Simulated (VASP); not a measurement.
# MgMnB4 under several levels and settings, part 4 of 5

Several runs on MgMnB4, each with its own level, job or cell. The cell is invented: it takes the structure of COD entry 1000026, MgB2 (space group 191 there), with some of its atoms replaced by other elements, volume scaled by an estimate. It may not be a known or stable phase. Left out of this account: 1 further run (EFG: it ended without a result to show).

VASP 6.6.1, plane waves and PAW; the level of theory is named at each step.

Still holding for the runs below: The cell holds one magnetic atom, so no antiferromagnetic order fits into it. A U on the itinerant d states of such a compound is hard to justify; it moves the bands at the Fermi level and favours large moments.

So far, pressure (GPa): step 2 (relaxation of the start cell, PBE) -0.00493; step 3 (second relaxation, PBE) -0.0226; step 5 (self-consistent run (PBE + D3 + U, through ASE), PBE with D3, DFT+U) 3.34.

### 6. Total energy, forces and stress (r2SCAN + D4 + U, through ASE), changed input

This step: r2SCAN with D4, DFT+U (Mn d 4.5 eV), spin-polarised from a ferromagnetic start (one magnetic atom a cell); plane waves and PAW (Mn_pv, Mg, B_s); invented cell (VASP 6.6.1).

A single point gives energy, forces and stress at these settings. r2SCAN adds the kinetic-energy density, costs more than a GGA and is run with LASPH. D4 lets the coefficients depend on atomic charges too. Some settings are moved from the usual, to see what they do.

The input, run.py:

```python
import numpy as np
from ase.calculators.vasp import Vasp
from ase.io import read
from ase.dft.bandgap import bandgap

atoms = read('MgMnB4.xyz')

calc = Vasp(
    xc='r2scan',
    pp='PBE',
    prec='Accurate',
    encut=400,
    ediff=1e-08,
    nelm=100,
    ismear=1,
    sigma=0.005,
    lreal=False,
    algo='Normal',
    ivdw=13,
    vdw_s6=1.0,
    vdw_s8=0.6018749,
    vdw_a1=0.51559235,
    vdw_a2=5.77342911,
    lasph=True,
    nbands=22,
    ispin=2,
    ldau=True,
    ldautype=1,
    ldaul=[2, -1, -1],
    ldauu=[4.5, 0.0, 0.0],
    ldauj=[0.9, 0.0, 0.0],
    ldauprint=1,
    lmaxmix=4,
    lorbit=11,
    lwave=False,
    lcharg=False,
    kpar=2,
    isif=2,
    pp_version='64',
    setups={'Mn': '_pv', 'Mg': '', 'B': '_s'},
    kpts=(9, 9, 4),
    gamma=True,
    txt='vasp.out',
    magmom=[4.0, 0.0, 0.0, 0.0, 0.0, 0.0],
)
atoms.calc = calc

print("energy (eV):", round(atoms.get_potential_energy(), 6))
print("Fermi level (eV):", round(calc.get_fermi_level(), 4))
print("forces (eV/A):")
print(np.round(atoms.get_forces(), 4))
print("stress (GPa, Voigt, tension positive):", np.round(atoms.get_stress() * 160.21766, 3))
print("magnetic moment (muB):", round(atoms.get_magnetic_moment(), 3))
gap, p1, p2 = bandgap(calc, direct=False)
print("gap on the mesh (eV):", round(gap, 4))
```

The input, MgMnB4.xyz:

```xyz
6
Lattice="3.0068847048 0.0000000027 0.0000000000 -1.5034418473 2.6040379131 0.0000000000 0.0000000000 0.0000000000 6.6115821437" Properties=species:S:1:pos:R:3 pbc="T T T"
Mn     0.0000000000      0.0000000000      3.3057910718
Mg     0.0000000000      0.0000000000      0.0000000000
B      0.0000003217      1.7360252850      4.8042197751
B      0.0000003217      1.7360252850      1.8073623686
B      1.5034425358      0.8680126308      4.8042197751
B      1.5034425358      0.8680126308      1.8073623686
```

The projector-augmented-wave data sets are Mn_pv, Mg and B_s (PBE family, release 64).

On the command line:

```console
export ASE_VASP_COMMAND="mpirun -np 2 vasp_std"
python run.py
```

Output:

```text
energy (eV): -48.114892
Fermi level (eV): 8.6949
forces (eV/A):
[[ 0.      0.     -0.    ]
 [ 0.      0.     -0.    ]
 [-0.      0.      1.0235]
 [ 0.      0.     -1.0235]
 [-0.     -0.      1.0235]
 [-0.     -0.     -1.0235]]
stress (GPa, Voigt, tension positive): [-11.695 -11.695 -11.888   0.     -0.     -0.   ]
magnetic moment (muB): 3.753
gap on the mesh (eV): 0.0
```

Run time: 2.2 min. Hardware: 2 MPI ranks of Intel Xeon Platinum 8488C (Sapphire Rapids), shared host; peak memory 0.38 GiB.

ASE turned this into the INCAR:

```
ENCUT = 400.000000
SIGMA = 0.005000
VDW_S6 = 1.000000
VDW_S8 = 0.601875
VDW_A1 = 0.515592
VDW_A2 = 5.773429
EDIFF = 1.00e-08
ALGO = Normal
METAGGA = R2SCAN
PREC = Accurate
ISIF = 2
ISMEAR = 1
ISPIN = 2
KPAR = 2
LDAUPRINT = 1
LDAUTYPE = 1
LMAXMIX = 4
LORBIT = 11
NBANDS = 22
NELM = 100
IVDW = 13
LDAUL = 2 -1 -1
MAGMOM = 1*4.0000 5*0.0000
LDAUU = 4.5 0.0 0.0
LDAUJ = 0.9 0.0 0.0
LASPH = .TRUE.
LCHARG = .FALSE.
LDAU = .TRUE.
LWAVE = .FALSE.
LREAL = .FALSE.
```

ASE turned this into the KPOINTS:

```
KPOINTS created by Atomic Simulation Environment
0
Gamma
9 9 4
0 0 0
```

VASP's own log, vasp.out:

```text
[banner, memory and clock lines left out]
running    2 mpi-ranks, on    1 nodes
 distrk:  each k-point on    1 cores,    2 groups
 distr:  one band on    1 cores,    1 groups

 POSCAR found type information on POSCAR MnMgB
 POSCAR found :  3 types and       6 ions
|                                                                             |
|               ----> ADVICE to this user running VASP <----                  |
|                                                                             |
|     You enforced a specific xc type in the INCAR file but a different       |
|     [... a line on the potential file left out ...]
|     I HOPE YOU KNOW WHAT YOU ARE DOING!                                     |
|                                                                             |

 LDA part: xc-table for (None), standard interpolation
 POSCAR, INCAR and KPOINTS ok, starting setup
 FFT: planning ... GRIDC
 FFT: planning ... GRID_SOFT
 FFT: planning ... GRID
 WAVECAR not read
 entering main loop
       N       E                     dE             d eps       ncg     rms          rms(c)
DAV:   1     0.198012789553E+03    0.19801E+03   -0.11944E+04  3900   0.112E+03
DAV:   2    -0.406357271903E+02   -0.23865E+03   -0.22245E+03  4888   0.702E+02
DAV:   3    -0.580789707308E+02   -0.17443E+02   -0.16742E+02  5300   0.190E+02
DAV:   4    -0.587089000373E+02   -0.62993E+00   -0.62273E+00  5312   0.333E+01
DAV:   5    -0.587263746324E+02   -0.17475E-01   -0.17431E-01  5178   0.761E+00    0.253E+01
DAV:   6    -0.534154884527E+02    0.53109E+01   -0.83119E+01  4922   0.111E+02    0.366E+01
DAV:   7    -0.464158020708E+02    0.69997E+01   -0.54511E+01  5160   0.834E+01    0.108E+01
DAV:   8    -0.473080802186E+02   -0.89228E+00   -0.29768E+00  5196   0.225E+01    0.719E+00
DAV:   9    -0.470713682459E+02    0.23671E+00   -0.29240E+00  5696   0.192E+01    0.634E+00
DAV:  10    -0.474358683308E+02   -0.36450E+00   -0.68177E-01  5258   0.975E+00    0.295E+00
DAV:  11    -0.474723673310E+02   -0.36499E-01   -0.20459E-01  5114   0.564E+00    0.120E+00
DAV:  12    -0.474782613741E+02   -0.58940E-02   -0.20304E-02  5114   0.183E+00    0.481E-01
DAV:  13    -0.474779783181E+02    0.28306E-03   -0.53610E-03  4944   0.886E-01    0.248E-01
DAV:  14    -0.474788767785E+02   -0.89846E-03   -0.10723E-03  5114   0.500E-01    0.680E-02
DAV:  15    -0.474789535605E+02   -0.76782E-04   -0.12077E-04  5556   0.150E-01    0.382E-02
DAV:  16    -0.474789484944E+02    0.50661E-05   -0.22591E-05  5404   0.735E-02    0.144E-02
DAV:  17    -0.474789480787E+02    0.41562E-06   -0.97242E-06  5364   0.402E-02    0.756E-03
DAV:  18    -0.474789433107E+02    0.47680E-05   -0.13276E-06  5220   0.207E-02    0.374E-03
DAV:  19    -0.474789425805E+02    0.73019E-06   -0.34220E-07  5282   0.759E-03    0.264E-03
DAV:  20    -0.474789455230E+02   -0.29424E-05   -0.75467E-08  5090   0.403E-03    0.890E-04
DAV:  21    -0.474789464408E+02   -0.91781E-06   -0.12262E-08  2940   0.186E-03    0.231E-04
DAV:  22    -0.474789465222E+02   -0.81461E-07   -0.58493E-09  2700   0.188E-03    0.119E-04
DAV:  23    -0.474789466208E+02   -0.98536E-07   -0.40606E-09  2700   0.145E-03    0.961E-05
DAV:  24    -0.474789465858E+02    0.34929E-07   -0.26631E-09  2646   0.140E-03    0.510E-05
DAV:  25    -0.474789466139E+02   -0.28094E-07   -0.17741E-09  2622   0.930E-04    0.385E-05
DAV:  26    -0.474789466470E+02   -0.33055E-07   -0.11917E-09  2622   0.950E-04    0.416E-05
DAV:  27    -0.474789466478E+02   -0.82127E-09   -0.82583E-10  2556   0.606E-04
   1 F= -.48114895E+02 E0= -.48114892E+02  d E =-.115085E-04  mag=     3.7531
```

Parts of OUTCAR (step 6):

```text
   ENCUT  =  400.0 eV  29.40 Ry    5.42 a.u.   4.90  4.90 10.78*2*pi/ulx,y,z

   NELECT =      27.0000    total number of electrons

atom =   1  type =  1  l = 2

 onsite density matrix

spin component  1

  0.8905 -0.0000 -0.0000  0.0000  0.0000
 -0.0000  0.8778 -0.0000  0.0000 -0.0000
 -0.0000 -0.0000  0.9323  0.0000 -0.0000
  0.0000  0.0000  0.0000  0.8778  0.0000
  0.0000 -0.0000 -0.0000  0.0000  0.8905

spin component  2

  0.1309  0.0000 -0.0000 -0.0000  0.0000
  0.0000  0.1699  0.0000  0.0000  0.0000
 -0.0000  0.0000  0.0403 -0.0000 -0.0000
 -0.0000  0.0000 -0.0000  0.1699 -0.0000
  0.0000  0.0000 -0.0000 -0.0000  0.1309

 occupancies and eigenvectors

  o =  0.0403  v =  0.0000  0.0000  0.0000  0.0000  0.0000 -0.0000 -0.0000 -1.0000 -0.0000 -0.0000      0.0000  0.0000  0.0000  0.0000  0.0000  0.0000  0.0000  0.0000  0.0000  0.0000
  o =  0.1309  v =  0.0000  0.0000  0.0000  0.0000  0.0000  0.7924  0.0000 -0.0000  0.0000 -0.6100      0.0000  0.0000  0.0000  0.0000  0.0000  0.0000  0.0000  0.0000  0.0000  0.0000
  o =  0.1309  v =  0.0000  0.0000  0.0000  0.0000  0.0000  0.6100 -0.0000 -0.0000  0.0000  0.7924      0.0000  0.0000  0.0000  0.0000  0.0000  0.0000  0.0000  0.0000  0.0000  0.0000
  o =  0.1699  v =  0.0000  0.0000  0.0000  0.0000  0.0000  0.0000  0.9426  0.0000 -0.3340  0.0000      0.0000  0.0000  0.0000  0.0000  0.0000  0.0000  0.0000  0.0000  0.0000  0.0000
  o =  0.1699  v =  0.0000  0.0000  0.0000  0.0000  0.0000 -0.0000  0.3340  0.0000  0.9426  0.0000      0.0000  0.0000  0.0000  0.0000  0.0000  0.0000  0.0000  0.0000  0.0000  0.0000
  o =  0.8778  v = -0.0000 -0.9426  0.0000  0.3340  0.0000  0.0000  0.0000  0.0000  0.0000  0.0000      0.0000  0.0000  0.0000  0.0000  0.0000  0.0000  0.0000  0.0000  0.0000  0.0000
  o =  0.8778  v =  0.0000 -0.3340  0.0000 -0.9426  0.0000  0.0000  0.0000  0.0000  0.0000  0.0000      0.0000  0.0000  0.0000  0.0000  0.0000  0.0000  0.0000  0.0000  0.0000  0.0000
  o =  0.8905  v =  0.6299  0.0000  0.0000  0.0000  0.7767  0.0000  0.0000  0.0000  0.0000  0.0000      0.0000  0.0000  0.0000  0.0000  0.0000  0.0000  0.0000  0.0000  0.0000  0.0000
  o =  0.8905  v = -0.7767  0.0000  0.0000 -0.0000  0.6299  0.0000  0.0000  0.0000  0.0000  0.0000      0.0000  0.0000  0.0000  0.0000  0.0000  0.0000  0.0000  0.0000  0.0000  0.0000
  o =  0.9323  v =  0.0000 -0.0000 -1.0000 -0.0000  0.0000  0.0000  0.0000  0.0000  0.0000  0.0000      0.0000  0.0000  0.0000  0.0000  0.0000  0.0000  0.0000  0.0000  0.0000  0.0000

 E-fermi :   8.6949

 spin component 1
 k-point     1 :       0.0000    0.0000    0.0000
  band No.  band energies     occupation
    ...
      8       3.2665      1.00000
      9       3.4814      1.00000
     10       4.1944      1.00000
     11       4.1945      1.00000
     12       5.7938      1.00000
     13       8.8297      0.00000
     14       8.8297      0.00000
     15       9.4083      0.00000
     16       9.4083      0.00000
     17      11.9542      0.00000
    ...

 k-point     2 :       0.1111   -0.0000    0.0000
  band No.  band energies     occupation
    ...
     10       3.7878      1.00000
     11       4.0107      1.00000
     12       6.2410      1.00000
     13       8.3069      1.00000
     14       8.3257      1.00000
     15       8.6959      0.33328
     16       8.7225     -0.00000
     17      12.1166      0.00000
     18      15.0221      0.00000
     19      15.9869      0.00000
    ...

  DFT-D4 for vdW energy calculation

  Edisp (eV):   -0.63595

  Total       3.77899     3.77898     3.84125     0.00000    -0.00000     0.00000
  in kB     116.95436   116.95430   118.88126     0.00002    -0.00000     0.00000
  external pressure =      117.60 kB  Pullay stress =        0.00 kB

 POSITION                                       TOTAL-FORCE (eV/Angst)
 -----------------------------------------------------------------------------------
      0.00000      0.00000      3.30579         0.000000      0.000000     -0.000000
      0.00000      0.00000      0.00000         0.000000      0.000000     -0.000000
      0.00000      1.73603      4.80422        -0.000000      0.000000      1.023469
      0.00000      1.73603      1.80736         0.000000      0.000000     -1.023469
      1.50344      0.86801      4.80422        -0.000000     -0.000000      1.023469
      1.50344      0.86801      1.80736        -0.000000     -0.000000     -1.023469
 -----------------------------------------------------------------------------------
    total drift:                                0.000000      0.000000      0.000000

  FREE ENERGIE OF THE ION-ELECTRON SYSTEM (eV)
  ---------------------------------------------------
  free  energy   TOTEN  =       -48.1148953422 eV

  energy  without entropy=      -48.1148838336  energy(sigma->0) =      -48.11489151

 magnetization (x)
# of ion       s       p       d       tot
------------------------------------------
    1        0.019   0.029   3.822   3.870
    2        0.004  -0.008  -0.001  -0.004
    3        0.001  -0.023   0.000  -0.021
    4        0.001  -0.023   0.000  -0.021
    5        0.001  -0.023   0.000  -0.021
    6        0.001  -0.023   0.000  -0.021
--------------------------------------------------
tot          0.029  -0.069   3.821   3.780

[... 4 parts as in an earlier step ...]

[... 17 further parts left out ...]
```

The PAW data sets were made with PBE, which is usual practice but a small mismatch for other functionals. At this level the cell is under a pressure of 11.8 GPa, so at these settings it is away from equilibrium.

This step gave:

```
SCF cycles                                        : 27
electrons                                         : 27
bands                                             : 22
free energy (TOTEN)                               : -48.11 eV
Fermi energy                                      : 8.695 eV
pressure                                          : 11.76 GPa
moment of the cell, from the last line of the log : 3.753 μB
```

Spin moment in the PAW sphere by atom:

| atom | spin moment in the PAW sphere (μB) |
| --- | --- |
| Mn1 | 3.87 |
| Mg2 | 0.00 |
| B3 | -0.02 |
| B4 | -0.02 |
| B5 | -0.02 |
| B6 | -0.02 |

Force by atom:

| atom | x (eV/Å) | y (eV/Å) | z (eV/Å) | size |
| --- | --- | --- | --- | --- |
| Mn1 | 0.00 | 0.00 | 0.00 | 0.00 |
| Mg2 | 0.00 | 0.00 | 0.00 | 0.00 |
| B3 | 0.00 | 0.00 | 1.02 | 1.02 |
| B4 | 0.00 | 0.00 | -1.02 | 1.02 |
| B5 | 0.00 | 0.00 | 1.02 | 1.02 |
| B6 | 0.00 | 0.00 | -1.02 | 1.02 |

The pressure is 11.76 GPa and the largest force 1.023 eV/Å, so the cell is not at a minimum at these settings.

### 7. Starting orbitals for the hybrid

This step: PBE, spin-polarised from a ferromagnetic start (one magnetic atom a cell); plane waves and PAW (Mn_pv, Mg, B_s); invented cell (VASP 6.6.1).

A hybrid converges badly from random orbitals, so a cheap semilocal run writes a WAVECAR on the same mesh first.

The input, INCAR:

```
SYSTEM = MgMnB4
PREC = Accurate
ENCUT = 400
EDIFF = 1E-05
NELM = 100
ISMEAR = -1
SIGMA = 0.1
LREAL = .FALSE.
ALGO = Normal
GGA = PE
NBANDS = 22
ISPIN = 2
MAGMOM = 4 0 0 0 0 0
LMAXMIX = 4
LORBIT = 11
LWAVE = .TRUE.
LCHARG = .FALSE.
KPAR = 2
```

The input, POSCAR:

```
MgMnB4
1.0
    2.9950060000      0.0283640000      0.0337710000
   -1.4729380000      2.5941860000     -0.0849100000
    0.0742570000     -0.1727110000      6.6327550000
Mn Mg B
1 1 4
Direct
    0.0000000000      0.0000000000      0.5000000000
    0.0000000000      0.0000000000      0.0000000000
    0.3333333300      0.6666666700      0.7266369336
    0.3333333300      0.6666666700      0.2733630664
    0.6666666700      0.3333333300      0.7266369336
    0.6666666700      0.3333333300      0.2733630664
```

The input, KPOINTS:

```
Automatic mesh
0
Gamma
5 5 2
0 0 0
```

On the command line:

```console
mpirun -np 2 vasp_std
```

Output:

```text
[... set-up lines as in an earlier step ...]
 entering main loop
       N       E                     dE             d eps       ncg     rms          rms(c)
DAV:   1     0.209211759488E+03    0.20921E+03   -0.11323E+04  2782   0.109E+03
DAV:   2    -0.277411425027E+02   -0.23695E+03   -0.22010E+03  3492   0.669E+02
DAV:   3    -0.464647041957E+02   -0.18724E+02   -0.17829E+02  3784   0.190E+02
DAV:   4    -0.471982220788E+02   -0.73352E+00   -0.72409E+00  3870   0.347E+01
DAV:   5    -0.472187217106E+02   -0.20500E-01   -0.20422E-01  3726   0.767E+00    0.305E+01
DAV:   6    -0.659469596176E+02   -0.18728E+02   -0.23176E+02  3288   0.126E+02    0.646E+01
DAV:   7    -0.380206356531E+02    0.27926E+02   -0.83223E+01  3532   0.112E+02    0.111E+01
DAV:   8    -0.384902849218E+02   -0.46965E+00   -0.48280E+00  3668   0.206E+01    0.526E+00
DAV:   9    -0.384948348678E+02   -0.45499E-02   -0.50313E-01  3770   0.835E+00    0.300E+00
DAV:  10    -0.384895962457E+02    0.52386E-02   -0.18138E-01  3992   0.358E+00    0.121E+00
DAV:  11    -0.384966578748E+02   -0.70616E-02   -0.84076E-02  3848   0.300E+00    0.735E-01
DAV:  12    -0.384951819204E+02    0.14760E-02   -0.99368E-03  3862   0.114E+00    0.179E-01
DAV:  13    -0.384952953216E+02   -0.11340E-03   -0.62746E-04  3888   0.263E-01    0.842E-02
DAV:  14    -0.384952690853E+02    0.26236E-04   -0.11853E-04  3612   0.136E-01    0.418E-02
DAV:  15    -0.384952640553E+02    0.50300E-05   -0.38731E-05  2388   0.705E-02
   1 F= -.38495264E+02 E0= -.38463277E+02  d E =-.639740E-01  mag=     2.2740
 writing wavefunctions
```

The job ended after 17 s (2 MPI ranks; peak memory 0.34 GiB; 32 s of CPU time).

OUTCAR, selected parts (step 7):

```text
   k-points           NKPTS =     26   k-points in BZ     NKDIM =     26   number of bands    NBANDS=     22

   ENCUT  =  400.0 eV  29.40 Ry    5.42 a.u.   4.88  4.87 10.82*2*pi/ulx,y,z

   NELECT =      27.0000    total number of electrons

 E-fermi :   8.7151

 spin component 1
 k-point     1 :       0.0000    0.0000    0.0000
  band No.  band energies     occupation
    ...
     10       5.7249      1.00000
     11       6.5219      1.00000
     12       6.5785      1.00000
     13       8.5707      0.80907
     14       8.6603      0.63366
     15       9.7078      0.00005
     16       9.7570      0.00003
     17      11.9133      0.00000
     18      14.3753      0.00000
     19      14.6553      0.00000
    ...

 k-point     2 :       0.2000   -0.0000    0.0000
  band No.  band energies     occupation
    ...
     10       5.5921      1.00000
     11       5.9022      1.00000
     12       6.2132      1.00000
     13       7.7280      0.99995
     14       8.3787      0.96657
     15       8.9333      0.10138
     16       9.0353      0.03909
     17      12.3578      0.00000
     18      13.7302      0.00000
     19      15.0131      0.00000
    ...

  Total        0.5275927     -0.1446010     -0.5114896     -1.4046281      1.4682569     -0.7013260
  in kB       16.3282595     -4.4751986    -15.8298907    -43.4712845     45.4405063    -21.7050634
  external PRESSURE =      -1.3256099 kB  Pullay stress =       0.0000000 kB

 POSITION                                       TOTAL-FORCE (eV/Angst)
 -----------------------------------------------------------------------------------
      0.03713     -0.08636      3.31638        -0.000000      0.000000      0.000000
      0.00000      0.00000      0.00000        -0.000000      0.000000      0.000000
      0.07033      1.61341      4.77426        -0.180479      0.132398     -0.091622
      0.03668      1.69170      1.76780        -0.095259     -0.022138      0.073551
      1.55965      0.75814      4.81382         0.095259      0.022138     -0.073551
      1.52599      0.83643      1.80736         0.180479     -0.132398      0.091622
 -----------------------------------------------------------------------------------
    total drift:                               -0.000000      0.000000      0.000000

  FREE ENERGIE OF THE ION-ELECTRON SYSTEM (eV)
  ---------------------------------------------------
  free  energy   TOTEN  =       -38.4952640553 eV

  energy  without entropy=      -38.4312900812  energy(sigma->0) =      -38.46327707

 magnetization (x)
# of ion       s       p       d       tot
------------------------------------------
    1        0.010   0.018   2.212   2.240
    2        0.001  -0.003   0.001  -0.000
    3        0.005  -0.006   0.000  -0.000
    4        0.005  -0.006   0.000  -0.000
    5        0.005  -0.006   0.000  -0.000
    6        0.005  -0.006   0.000  -0.000
--------------------------------------------------
tot          0.032  -0.007   2.213   2.238

[... 1 part as in an earlier step ...]

[... 19 further parts left out ...]
```

The k-mesh is coarse for a metal.

This step gave:

```
SCF cycles                                        : 15
irreducible k-points                              : 26
symmetry operations                               : 2
free energy (TOTEN)                               : -38.50 eV
energy at zero smearing                           : -38.46 eV
Fermi energy                                      : 8.715 eV
pressure                                          : -0.1326 GPa
moment of the cell, from the last line of the log : 2.274 μB
```

Spin moment in the PAW sphere by atom:

| atom | spin moment in the PAW sphere (μB) |
| --- | --- |
| Mn1 | 2.24 |
| Mg2 | 0.00 |
| B3 | 0.00 |
| B4 | 0.00 |
| B5 | 0.00 |
| B6 | 0.00 |

Force by atom:

| atom | x (eV/Å) | y (eV/Å) | z (eV/Å) | size |
| --- | --- | --- | --- | --- |
| Mn1 | 0.000 | 0.000 | 0.000 | 0.000 |
| Mg2 | 0.000 | 0.000 | 0.000 | 0.000 |
| B3 | -0.180 | 0.132 | -0.092 | 0.242 |
| B4 | -0.095 | -0.022 | 0.074 | 0.122 |
| B5 | 0.095 | 0.022 | -0.074 | 0.122 |
| B6 | 0.180 | -0.132 | 0.092 | 0.242 |

The run ends at a pressure of -0.13 GPa, with forces up to 0.24 eV/Å.

(Continued in part 5 of 5.)

[Lines on the potential files, build, host, timing and source positions are cut from VASP's logs without a mark.]

[Logs are printed without paths, hosts, clocks, repeated set-up lines and the standing remarks that a program may print on its own settings, such as how far it seeks lower states.]

[Hosts, paths, dates, database ids (printed as entryN), source tags and the programs' standing remarks are cut or masked in the printed files.]

[A measured line is paired with the nearest computed mode of its activity, which favours agreement.]

[In band tables of VASP the shares of atoms and orbitals are scaled to a sum of 1 inside the atoms' spheres.]
